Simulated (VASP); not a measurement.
# TlBi2 (P6/mmm) in VASP: single point with r2SCAN

Aim: the single point of TlBi2 with r2SCAN.

Everything below comes from runs of VASP 6.6.1. Logs are shortened: lines on timing, memory, paths and dates and some standing lists are left out, and cuts for length are marked.

## (1) The cell of the first run

Symmetry: P6/mmm, No. 191, hexagonal system. Conventional cell: a = 5.599 Å, b = 5.599 Å, c = 3.322 Å, α = 90.00°, β = 90.00°, γ = 120.00°. Within 4.4 Å of Tl (site symmetry 6/mmm) lie 2 Tl at 3.32 Å and 12 Bi at 3.63 Å. Bi (site symmetry -6m2) has 5 Bi at 3.23 to 3.32 Å and 6 Tl at 3.63 Å within 4.3 Å.

## (2) Single point, r2SCAN (30.06 Å³/atom)

Input file POSCAR:

```
TlBi2
1.0
    5.5986536543      0.0000000000      0.0000000000
   -2.7993268271      4.8485762916      0.0000000000
    0.0000000000      0.0000000000      3.3220857011
Tl Bi
1 2
Direct
    0.0000000000      0.0000000000      0.0000000000
    0.6666666667      0.3333333333      0.5000000000
    0.3333333333      0.6666666667      0.5000000000
```

Input file INCAR.step1:

```
ALGO = Normal
EDIFF = 1E-4
ENCUT = 520
GGA = PE
ISMEAR = 0
LASPH = True
LCHARG = False
LREAL = False
LWAVE = True
NBANDS = 28
NELM = 60
PREC = Accurate
SIGMA = 0.1
```

Input file INCAR.step2:

```
ALGO = Normal
EDIFF = 1E-6
ENCUT = 520
ISIF = 2
ISMEAR = 0
ISTART = 1
LASPH = True
LCHARG = False
LMIXTAU = True
LREAL = False
LWAVE = False
METAGGA = R2SCAN
NBANDS = 28
NELM = 60
PREC = Accurate
SIGMA = 0.1
```

Input file KPOINTS:

```
k-points
0
Gamma
  12 12 12
```

Potentials or basis: VASP PAW PBE potentials, release 64 (Tl_d, Bi_d).

Command:

```sh
cat potpaw_PBE.64/Tl_d/POTCAR potpaw_PBE.64/Bi_d/POTCAR > POTCAR
cp INCAR.step1 INCAR
mpirun -np 1 vasp_std > vasp.out
cp INCAR.step2 INCAR
mpirun -np 1 vasp_std > vasp.out
```

OUTCAR:

```text
EDIFF = 1E-6
   ENCUT = 520
   ISIF = 2
   ISMEAR = 0
   ISTART = 1
   LASPH = True
   LREAL = False
   METAGGA = R2SCAN
   NELM = 60
   PREC = Accurate

 ion  position               nearest neighbor table
   1  0.000  0.000  0.000-   2 3.63   3 3.63   2 3.63   3 3.63   3 3.63   3 3.63   2 3.63   2 3.63
                             2 3.63   2 3.63   3 3.63   3 3.63
   2  0.667  0.333  0.500-   3 3.23   3 3.23   3 3.23   1 3.63   1 3.63   1 3.63   1 3.63   1 3.63
                             1 3.63
   3  0.333  0.667  0.500-   2 3.23   2 3.23   2 3.23   1 3.63   1 3.63   1 3.63   1 3.63   1 3.63
                             1 3.63

  LATTYP: Found a hexagonal cell.
 ALAT       =     5.5986536543
 C/A-ratio  =     0.5933722474

  Lattice vectors:

 A1 = (   5.5986536543,   0.0000000000,   0.0000000000)
 A2 = (  -2.7993268271,   4.8485762916,   0.0000000000)
 A3 = (   0.0000000000,   0.0000000000,   3.3220857011)

Analysis of symmetry for initial positions (statically):
=====================================================================
 Subroutine PRICEL returns:
 Original cell was already a primitive cell.

 Routine SETGRP: Setting up the symmetry group for a
 hexagonal supercell.

 Subroutine GETGRP returns: Found 24 space group operations
 (whereof 24 operations were pure point group operations)
 out of a pool of 24 trial point group operations.

The static configuration has the point symmetry D_6h.

Analysis of symmetry for dynamics (positions and initial velocities):
=====================================================================
 Subroutine PRICEL returns:
 Original cell was already a primitive cell.

 Routine SETGRP: Setting up the symmetry group for a
 hexagonal supercell.

 Subroutine GETGRP returns: Found 24 space group operations
 (whereof 24 operations were pure point group operations)
 out of a pool of 24 trial point group operations.

The dynamic configuration has the point symmetry D_6h.

 Subroutine INISYM returns: Found 24 space group operations
 (whereof 24 operations are pure point group operations),
 and found     1 'primitive' translations

----------------------------------------------------------------------------------------

                                     Primitive cell

  volume of cell :      90.1797

  direct lattice vectors                    reciprocal lattice vectors
     5.598653654  0.000000000  0.000000000     0.178614371  0.103123055  0.000000000
    -2.799326827  4.848576292  0.000000000     0.000000000  0.206246110  0.000000000
     0.000000000  0.000000000  3.322085701     0.000000000  0.000000000  0.301015714

  length of vectors
     5.598653654  5.598653654  3.322085701     0.206246110  0.206246110  0.301015714

  position of ions in fractional coordinates (direct lattice)
     0.000000000  0.000000000  0.000000000
     0.666666667  0.333333333  0.500000000
     0.333333333  0.666666667  0.500000000

  ion indices of the primitive-cell ions
   primitive index   ion index
                 1           1
                 2           2
                 3           3

----------------------------------------------------------------------------------------

 KPOINTS: k-points

Automatic generation of k-mesh.
 Grid dimensions read from file:
 generate k-points for:   12   12   12

 Generating k-lattice:

  Cartesian coordinates                     Fractional coordinates (reciprocal lattice)
     0.014884531  0.008593588  0.000000000     0.083333333  0.000000000  0.000000000
     0.000000000  0.017187176  0.000000000     0.000000000  0.083333333  0.000000000
     0.000000000  0.000000000  0.025084643     0.000000000  0.000000000  0.083333333

  Length of vectors
     0.017187176  0.017187176  0.025084643

  Shift w.r.t. Gamma in fractional coordinates (k-lattice)
     0.000000000  0.000000000  0.000000000

 Subroutine IBZKPT returns following result:
 ===========================================

 Found    133 irreducible k-points:

 Following reciprocal coordinates:
            Coordinates               Weight
  0.000000  0.000000  0.000000      1.000000
  0.083333 -0.000000  0.000000      6.000000
  0.166667  0.000000  0.000000      6.000000
  0.250000 -0.000000  0.000000      6.000000
  0.333333  0.000000  0.000000      6.000000
  0.416667 -0.000000  0.000000      6.000000
[... 16 lines left out ...]
  0.250000 -0.000000  0.083333     12.000000
  0.333333  0.000000  0.083333     12.000000
 [... further k-points ...]
   k-points           NKPTS =    133   k-points in BZ     NKDIM =    133   number of bands    NBANDS=     28
   number of dos      NEDOS =    301   number of ions     NIONS =      3
   total plane-waves  NPLWV =  49392
   dimension x,y,z NGX =    42 NGY =   42 NGZ =   28
   dimension x,y,z NGXF=    84 NGYF=   84 NGZF=   56
   ions per type =               1   2
   NGX,Y,Z   is equivalent  to a cutoff of  12.47, 12.47, 14.01 a.u.
   NGXF,Y,Z  is equivalent  to a cutoff of  24.94, 24.94, 28.02 a.u.
 SYSTEM =  unknown system
   PREC   = accura    normal or accurate (medium, high low for compatibility)
   ISTART =      1    job   : 0-new  1-cont  2-samecut
   ICHARG =      0    charge: 1-file 2-atom 10-const
   ISPIN  =      1    spin polarized calculation?
   LNONCOLLINEAR =      F non collinear calculations
   LSORBIT =      F    spin-orbit coupling
   LASPH  =      T    aspherical Exc in radial PAW
   ENCUT  =  520.0 eV  38.22 Ry    6.18 a.u.  10.41 10.41  6.18*2*pi/ulx,y,z
   NELM   =     60;   NELMIN=  2; NELMDL=  0     # of ELM steps
   EDIFF  = 0.1E-05   stopping-criterion for ELM
   LREAL  =      F    real-space projection
   EDIFFG = 0.1E-04   stopping-criterion for IOM
   NSW    =      0    number of steps for IOM
   IBRION =     -1    ionic relax: 0-MD 1-quasi-New 2-CG
   NFREE  =      0    steps in history (QN), initial steepest desc. (CG)
   ISIF   =      2    stress and relaxation
   ISYM   =      2    0-nonsym 1-usesym 2-fastsym
   POTIM  = 0.5000    time-step for ionic-motion
   TEBEG  =    0.0;   TEEND  =   0.0 temperature during run
   PSTRESS=    0.0 pullay stress
   NELECT =      43.0000    total number of electrons
   NUPDOWN=      -1.0000    fix difference up-down
   EMIN   =  10.00;   EMAX   =-10.00  energy-range for DOS
   EFERMI =   0.00;   METHOD = LEGACY
   ISMEAR =     0;   SIGMA  =   0.10  broadening in eV -4-tet -1-fermi 0-gaus
   EFERMI_NEDOS =   21; number of points for ismear=-14 and -15
   IALGO  =     38    algorithm
   IMIX   =      4    mixing-type and parameters
     AMIX     =   0.40;   BMIX     =  1.00
     AMIX_MAG =   1.60;   BMIX_MAG =  1.00
  volume/ion in A,a.u.               =      30.06       202.85
  Fermi-wavevector in a.u.,A,eV,Ry     =   1.278973  2.416909 22.256034  1.635772
  Thomas-Fermi vector in A             =   2.411485
   LORBIT       =      0    0 simple, 1 ext, 2 COOP (PROOUT), +10 PAW based schemes
   METAGGA = R2SCAN    functional components
   LHFCALC =     F    Hartree Fock is set to
   AEXX    =    0.0000 exact exchange contribution
   IVDW    =     0    specifies the selected vdW correction
   LEPSILON=     F    determine dielectric tensor
   LRPA    =     F    only Hartree local field effects (RPA)
 non-spin polarized calculation
 Gauss-broadening in eV      SIGMA  =   0.10
  energy-cutoff  :      520.00
  volume of cell :       90.18
 maximum number of plane-waves:      2460
 NGX is ok and might be reduce to    42
   NGX = 21   NGY = 21   NGZ = 13

 number of electron      42.9999996 magnetization

 Free energy of the ion-electron system (eV)
  ---------------------------------------------------
  ext. energy  EPLUGINS =         0.00000000
  ---------------------------------------------------
  free energy    TOTEN  =      -170.05228825 eV

  energy without entropy =     -170.04316758  energy(sigma->0) =     -170.04772791

 E-fermi :   7.6470     XC(G=0): -10.9724

 val. band max:        7.6463624616   @ k =   0.2500   0.0833   0.5000
 cond. band min:       7.6560659692   @ k =   0.2500   0.1667   0.5000
 fundamental gap:      0.0097035076
 Fermi energy:         7.6470319564

 k-point     1 :       0.0000    0.0000    0.0000
  band No.  band energies     occupation
      1     -16.2087      2.00000
      2     -16.0913      2.00000
      3     -16.0913      2.00000
      4     -16.0802      2.00000
      5     -15.9971      2.00000
      6     -15.9971      2.00000
[... 20 lines left out ...]
     27      14.8330      0.00000
     28      17.2120      0.00000

 k-point     2 :       0.0833   -0.0000    0.0000
  band No.  band energies     occupation
      1     -16.2080      2.00000
      2     -16.1049      2.00000
      3     -16.0968      2.00000
      4     -16.0701      2.00000
      5     -15.9975      2.00000
      6     -15.9962      2.00000
[... 20 lines left out ...]
     27      14.8641      0.00000
     28      17.0784      0.00000

 k-point     3 :       0.1667    0.0000    0.0000
  band No.  band energies     occupation
      1     -16.2059      2.00000
      2     -16.1242      2.00000
      3     -16.1095      2.00000
      4     -16.0610      2.00000
      5     -15.9984      2.00000
      6     -15.9938      2.00000
[... 20 lines left out ...]
     27      14.9527      0.00000
     28      16.7382      0.00000

 k-point     4 :       0.2500   -0.0000    0.0000
  band No.  band energies     occupation
      1     -16.2026      2.00000
      2     -16.1429      2.00000
      3     -16.1239      2.00000
      4     -16.0562      2.00000
      5     -15.9998      2.00000
      6     -15.9901      2.00000
[... 578 lines left out ...]
     27      15.5995      0.00000
     28      16.1433      0.00000

 k-point    23 :       0.2500   -0.0000    0.0833
  band No.  band energies     occupation
      1     -16.1871      2.00000
      2     -16.1350      2.00000
      3     -16.1232      2.00000
      4     -16.0452      2.00000
      5     -16.0061      2.00000
      6     -15.9963      2.00000
[... 20 lines left out ...]
     27      15.1557      0.00000
     28      16.2646      0.00000

 k-point    24 :       0.3333    0.0000    0.0833
  band No.  band energies     occupation
      1     -16.1835      2.00000
      2     -16.1503      2.00000
      3     -16.1353      2.00000
      4     -16.0438      2.00000
      5     -16.0074      2.00000
      6     -15.9918      2.00000
[... 20 lines left out ...]
     27      14.7553      0.00000
     28      16.4432      0.00000

 [... further k-points ...]

------------------------ aborting loop because EDIFF is reached ----------------------------------------

  FORCE on cell =-STRESS in cart. coord.  units (eV):
  Direction    XX          YY          ZZ          XY          YZ          ZX
  --------------------------------------------------------------------------------------
  -------------------------------------------------------------------------------------
  Total        1.7343462      1.7343462      1.7261252      0.0000000      0.0000000      0.0000000
  in kB       30.8132638     30.8132638     30.6672054      0.0000000      0.0000000      0.0000000
  external PRESSURE =      30.7645776 kB  Pullay stress =       0.0000000 kB

 VOLUME and BASIS-vectors are now :
 -----------------------------------------------------------------------------
  energy-cutoff  :      520.00
  volume of cell :       90.18
      direct lattice vectors                 reciprocal lattice vectors
     5.598653654  0.000000000  0.000000000     0.178614371  0.103123055  0.000000000
    -2.799326827  4.848576292  0.000000000     0.000000000  0.206246110  0.000000000
     0.000000000  0.000000000  3.322085701     0.000000000  0.000000000  0.301015714

 POSITION                                       TOTAL-FORCE (eV/Angst)
 -----------------------------------------------------------------------------------
      0.00000      0.00000      0.00000         0.000000      0.000000      0.000000
      2.79933      1.61619      1.66104        -0.000000     -0.000000      0.000000
     -0.00000      3.23238      1.66104        -0.000000      0.000000     -0.000000
 -----------------------------------------------------------------------------------
    total drift:                               -0.000000      0.000000     -0.000000

  FREE ENERGIE OF THE ION-ELECTRON SYSTEM (eV)
  ---------------------------------------------------
  free  energy   TOTEN  =      -170.0522882518 eV

  energy  without entropy=     -170.0431675766  energy(sigma->0) =     -170.04772791
```

It took 9.7 min on 1 thread of AMD EPYC 9R45 (Zen 5), shared host; peak memory 0.4 GiB.

Results:

```yaml
Free_energy: -170.0523 eV
Pressure: 3.1 GPa
Band_gap_on_the_k_mesh: zero (an odd number of electrons rules out a gap without spin polarisation)
```

Levels at points of the mesh, in eV from the Fermi level:
```tsv
k point	band 19	band 20	band 21	band 22	band 23	band 24	band 25	band 26
(0.00, 0.00, 0.00)	-3.59	-3.59	-2.10	-2.10	2.42	6.05	7.19	7.19
(0.50, 0.00, 0.00)	-5.00	-0.57	0.03	1.99	3.12	3.65	3.68	4.46
(0.00, 0.00, 0.50)	-2.21	-2.14	-2.04	-2.04	-0.31	1.57	1.57	2.18
(0.50, 0.00, 0.50)	-4.70	-2.86	-2.83	-2.59	1.40	2.46	2.63	3.67
```

Caveat: the cell stands under pressure; the PAW data sets were made with another functional, which shifts forces and pressure a little; spin-orbit coupling is left out, which moves the levels of the heavy elements.
